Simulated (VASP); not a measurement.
# BeCo (Pm-3m) in VASP: single point with PBEsol

Aim: the single point of BeCo with PBEsol.

Program: VASP 6.6.1. These are calculated values, not measurements. Logs are shortened: lines on timing, memory, paths and dates and some standing lists are left out, and cuts for length are marked.

## (1) The cell of the first run

Symmetry: Pm-3m, No. 221, cubic system. The conventional cell has a = 2.606 Å, b = 2.606 Å, c = 2.606 Å, α = 90.00°, β = 90.00°, γ = 90.00°. Within 3.0 Å of Be (site symmetry m-3m) lie 8 Co at 2.26 Å and 6 Be at 2.61 Å. Co (site symmetry m-3m) has 8 Be at 2.26 Å and 6 Co at 2.61 Å within 3.0 Å.

## (2) Single point, PBEsol, non-collinear spin, typed start, spin-orbit coupling

INCAR

```
ALGO = Normal ; EDIFF = 1E-6
ENCUT = 600 ; GGA = PS
GGA_COMPAT = False ; ISIF = 2
ISMEAR = -1 ; LASPH = True
LCHARG = True ; LMAXMIX = 4
LORBIT = 11 ; LORBMOM = True
LREAL = False ; LSORBIT = True
LVHAR = True ; LWAVE = False
MAGMOM = 0 0 0 1.768 1.768 0 ; NBANDS = 23
NELM = 200 ; PREC = Accurate
SIGMA = 0.1
```

KPOINTS

```
k-points
0
Gamma
  6 6 6
```

POSCAR

```
BeCo
1.0
    2.6060000000      0.0000000000      0.0000000000
    0.0000000000      2.6060000000      0.0000000000
    0.0000000000      0.0000000000      2.6060000000
Be Co
1 1
Direct
    0.0000000000      0.0000000000      0.0000000000
    0.5000000000      0.5000000000      0.5000000000
```

Potentials or basis: VASP PAW PBE potentials, release 64 (Be, Co).

On the command line:

```console
$ cat potpaw_PBE.64/Be/POTCAR potpaw_PBE.64/Co/POTCAR > POTCAR
$ mpirun -np 1 vasp_ncl > vasp.out
```

OUTCAR:

```text
EDIFF = 1E-6
   ENCUT = 600
   GGA = PS
   ISIF = 2
   ISMEAR = -1
   LASPH = True
   LORBIT = 11
   LREAL = False
   LSORBIT = True
   NELM = 200
   PREC = Accurate

 ion  position               nearest neighbor table
   1  0.000  0.000  0.000-   2 2.26   2 2.26   2 2.26   2 2.26   2 2.26   2 2.26   2 2.26   2 2.26

   2  0.500  0.500  0.500-   1 2.26   1 2.26   1 2.26   1 2.26   1 2.26   1 2.26   1 2.26   1 2.26

  LATTYP: Found a simple cubic cell.
 ALAT       =     2.6060000000

  Lattice vectors:

 A1 = (   2.6060000000,   0.0000000000,   0.0000000000)
 A2 = (   0.0000000000,   2.6060000000,   0.0000000000)
 A3 = (   0.0000000000,   0.0000000000,   2.6060000000)

Analysis of symmetry for initial positions (statically):
=====================================================================
 Subroutine PRICEL returns:
 Original cell was already a primitive cell.

 Routine SETGRP: Setting up the symmetry group for a
 simple cubic supercell.

 Subroutine GETGRP returns: Found 48 space group operations
 (whereof 48 operations were pure point group operations)
 out of a pool of 48 trial point group operations.

The static configuration has the point symmetry O_h .

Analysis of symmetry for dynamics (positions and initial velocities):
=====================================================================
 Subroutine PRICEL returns:
 Original cell was already a primitive cell.

 Routine SETGRP: Setting up the symmetry group for a
 simple cubic supercell.

 Subroutine GETGRP returns: Found 48 space group operations
 (whereof 48 operations were pure point group operations)
 out of a pool of 48 trial point group operations.

The dynamic configuration has the point symmetry O_h .

Analysis of structural, dynamic, and magnetic symmetry:
=====================================================================
 Subroutine PRICEL returns:
 Original cell was already a primitive cell.

 Routine SETGRP: Setting up the symmetry group for a
 simple cubic supercell.

 Subroutine GETGRP returns: Found  4 space group operations
 (whereof  4 operations were pure point group operations)
 out of a pool of 48 trial point group operations.

The overall configuration has the point symmetry C_2h.

 Subroutine INISYM returns: Found  4 space group operations
 (whereof  4 operations are pure point group operations),
 and found     1 'primitive' translations

----------------------------------------------------------------------------------------

                                     Primitive cell

  volume of cell :      17.6980

  direct lattice vectors                    reciprocal lattice vectors
     2.606000000  0.000000000  0.000000000     0.383729854  0.000000000  0.000000000
     0.000000000  2.606000000  0.000000000     0.000000000  0.383729854  0.000000000
     0.000000000  0.000000000  2.606000000     0.000000000  0.000000000  0.383729854

  length of vectors
     2.606000000  2.606000000  2.606000000     0.383729854  0.383729854  0.383729854

  position of ions in fractional coordinates (direct lattice)
     0.000000000  0.000000000  0.000000000
     0.500000000  0.500000000  0.500000000

  ion indices of the primitive-cell ions
   primitive index   ion index
                 1           1
                 2           2

----------------------------------------------------------------------------------------

 KPOINTS: k-points

Automatic generation of k-mesh.
 Grid dimensions read from file:
 generate k-points for:    6    6    6

 Generating k-lattice:

  Cartesian coordinates                     Fractional coordinates (reciprocal lattice)
     0.063954976  0.000000000  0.000000000     0.166666667  0.000000000  0.000000000
     0.000000000  0.063954976  0.000000000     0.000000000  0.166666667  0.000000000
     0.000000000  0.000000000  0.063954976     0.000000000  0.000000000  0.166666667

  Length of vectors
     0.063954976  0.063954976  0.063954976

  Shift w.r.t. Gamma in fractional coordinates (k-lattice)
     0.000000000  0.000000000  0.000000000
[... 85 lines left out ...]
 NGX is ok and might be reduce to    24
   NGX = 11   NGY = 11   NGZ = 11

 number of electron      11.0000007 magnetization       0.1838436      0.1838436     -0.0000000

 number of electron      11.0000007 magnetization       0.1843217      0.1843217      0.0000000

 Free energy of the ion-electron system (eV)
  ---------------------------------------------------
  ext. energy  EPLUGINS =         0.00000000
  ---------------------------------------------------
  free energy    TOTEN  =       -12.42015594 eV

  energy without entropy =      -12.35799040  energy(sigma->0) =      -12.38907317

 E-fermi :   8.6307     XC(G=0): -12.6014

 val. band max:        8.6229612659   @ k =   0.0000   0.1667   0.1667
 cond. band min:       8.6393021324   @ k =   0.3333   0.1667   0.0000
 fundamental gap:      0.0163408665
 Fermi energy:         8.6307103817

 k-point     1 :       0.0000    0.0000    0.0000
  band No.  band energies     occupation
      1      -0.8558      1.00000
      2      -0.8541      1.00000
      3       5.9274      1.00000
      4       5.9276      1.00000
      5       6.1076      1.00000
      6       6.1079      1.00000
[... 613 lines left out ...]
     22      27.7921      0.00000
     23      29.8568      0.00000

 [... further k-points ...]
[... 5 lines left out ...]
  --------------------------------------------------------------------------------------
  -------------------------------------------------------------------------------------
  Total       -1.0024009     -1.0024009     -1.0023380     -0.0000352     -0.0000001      0.0000000
  in kB      -90.7462690    -90.7462690    -90.7405820     -0.0031886     -0.0000088      0.0000032
  external PRESSURE =     -90.7443733 kB  Pullay stress =       0.0000000 kB

 VOLUME and BASIS-vectors are now :
 -----------------------------------------------------------------------------
  energy-cutoff  :      600.00
  volume of cell :       17.70
      direct lattice vectors                 reciprocal lattice vectors
     2.606000000  0.000000000  0.000000000     0.383729854  0.000000000  0.000000000
     0.000000000  2.606000000  0.000000000     0.000000000  0.383729854  0.000000000
     0.000000000  0.000000000  2.606000000     0.000000000  0.000000000  0.383729854

 POSITION                                       TOTAL-FORCE (eV/Angst)
 -----------------------------------------------------------------------------------
      0.00000      0.00000      0.00000         0.000000      0.000000      0.000000
      1.30300      1.30300      1.30300         0.000000      0.000000      0.000000
 -----------------------------------------------------------------------------------
    total drift:                                0.000000     -0.000000     -0.000000

  FREE ENERGIE OF THE ION-ELECTRON SYSTEM (eV)
  ---------------------------------------------------
  free  energy   TOTEN  =       -12.4201559357 eV

  energy  without entropy=      -12.3579904037  energy(sigma->0) =      -12.38907317

 orbital moment (x)

 # of ion     p       d       tot
 ----------------------------------------
  1         0.000   0.000   0.000
  2         0.000   0.018   0.018
 ----------------------------------------
            0.000   0.018   0.018

 orbital moment (y)

 # of ion     p       d       tot
 ----------------------------------------
  1         0.000   0.000   0.000
  2         0.000   0.018   0.018
 ----------------------------------------
            0.000   0.018   0.018

 orbital moment (z)

 # of ion     p       d       tot
 ----------------------------------------
  1         0.000   0.000   0.000
  2         0.000   0.000   0.000
 ----------------------------------------
            0.000   0.000   0.000

 Spin-Orbit-Coupling matrix elements

 Ion:    1  E_soc:     -0.0000071
 l=   1
     0.0000000    -0.0000012    -0.0000012
    -0.0000012     0.0000000    -0.0000012
    -0.0000012    -0.0000012     0.0000000
 l=   2
     0.0000000     0.0000000     0.0000000     0.0000000     0.0000000
     0.0000000     0.0000000     0.0000000     0.0000000     0.0000000
     0.0000000     0.0000000     0.0000000     0.0000000     0.0000000
     0.0000000     0.0000000     0.0000000     0.0000000     0.0000000
     0.0000000     0.0000000     0.0000000     0.0000000     0.0000000
 l=   3
     0.0000000     0.0000000     0.0000000     0.0000000     0.0000000     0.0000000     0.0000000
     0.0000000     0.0000000     0.0000000     0.0000000     0.0000000     0.0000000     0.0000000
     0.0000000     0.0000000     0.0000000     0.0000000     0.0000000     0.0000000     0.0000000
     0.0000000     0.0000000     0.0000000     0.0000000     0.0000000     0.0000000     0.0000000
     0.0000000     0.0000000     0.0000000     0.0000000     0.0000000     0.0000000     0.0000000
     0.0000000     0.0000000     0.0000000     0.0000000     0.0000000     0.0000000     0.0000000
     0.0000000     0.0000000     0.0000000     0.0000000     0.0000000     0.0000000     0.0000000

 Ion:    2  E_soc:     -0.0169617
 l=   1
     0.0000000    -0.0003790    -0.0003797
    -0.0003790     0.0000000    -0.0003790
    -0.0003797    -0.0003790     0.0000000
 l=   2
     0.0000000    -0.0006422     0.0000000    -0.0006422    -0.0018077
    -0.0006422     0.0000000    -0.0013604    -0.0006234    -0.0004535
     0.0000000    -0.0013604     0.0000000    -0.0013604     0.0000000
    -0.0006422    -0.0006234    -0.0013604     0.0000000    -0.0004535
    -0.0018077    -0.0004535     0.0000000    -0.0004535     0.0000000
 l=   3
     0.0000000     0.0000000     0.0000000     0.0000000     0.0000000     0.0000000     0.0000000
     0.0000000     0.0000000     0.0000000     0.0000000     0.0000000     0.0000000     0.0000000
     0.0000000     0.0000000     0.0000000     0.0000000     0.0000000     0.0000000     0.0000000
     0.0000000     0.0000000     0.0000000     0.0000000     0.0000000     0.0000000     0.0000000
     0.0000000     0.0000000     0.0000000     0.0000000     0.0000000     0.0000000     0.0000000
     0.0000000     0.0000000     0.0000000     0.0000000     0.0000000     0.0000000     0.0000000
     0.0000000     0.0000000     0.0000000     0.0000000     0.0000000     0.0000000     0.0000000

 total charge

# of ion       s       p       d       tot
------------------------------------------
    1        0.452   0.714   0.000   1.166
    2        0.475   0.559   7.423   8.457
--------------------------------------------------
tot          0.927   1.272   7.423   9.623

 magnetization (x)

# of ion       s       p       d       tot
------------------------------------------
    1       -0.003  -0.010   0.000  -0.013
    2        0.001  -0.002   0.201   0.200
--------------------------------------------------
tot         -0.002  -0.012   0.201   0.187

 magnetization (y)

# of ion       s       p       d       tot
------------------------------------------
    1       -0.003  -0.010   0.000  -0.013
    2        0.001  -0.002   0.201   0.200
--------------------------------------------------
tot         -0.002  -0.012   0.201   0.187

 magnetization (z)

# of ion       s       p       d       tot
------------------------------------------
    1        0.000   0.000   0.000   0.000
    2        0.000   0.000   0.000   0.000
--------------------------------------------------
tot          0.000   0.000   0.000   0.000
```

It took 76 s on 1 thread of Intel Xeon 8481C, shared host; peak memory 0.23 GiB.

What came out:

- Free energy: -12.4202 eV
- Pressure: -9.1 GPa
- Net moment: 0.26 μB per cell
- Valence electrons inside the program's atomic spheres: Be 1.17; Co 8.46

Moments on the atoms (μB; x, y, z):
```
Be  -0.01 -0.01  0.00
Co   0.20  0.20  0.00
```

Caveat: the k points lie up to 0.40 Å⁻¹ apart; the PAW data sets were made with another functional, which shifts forces and pressure a little.
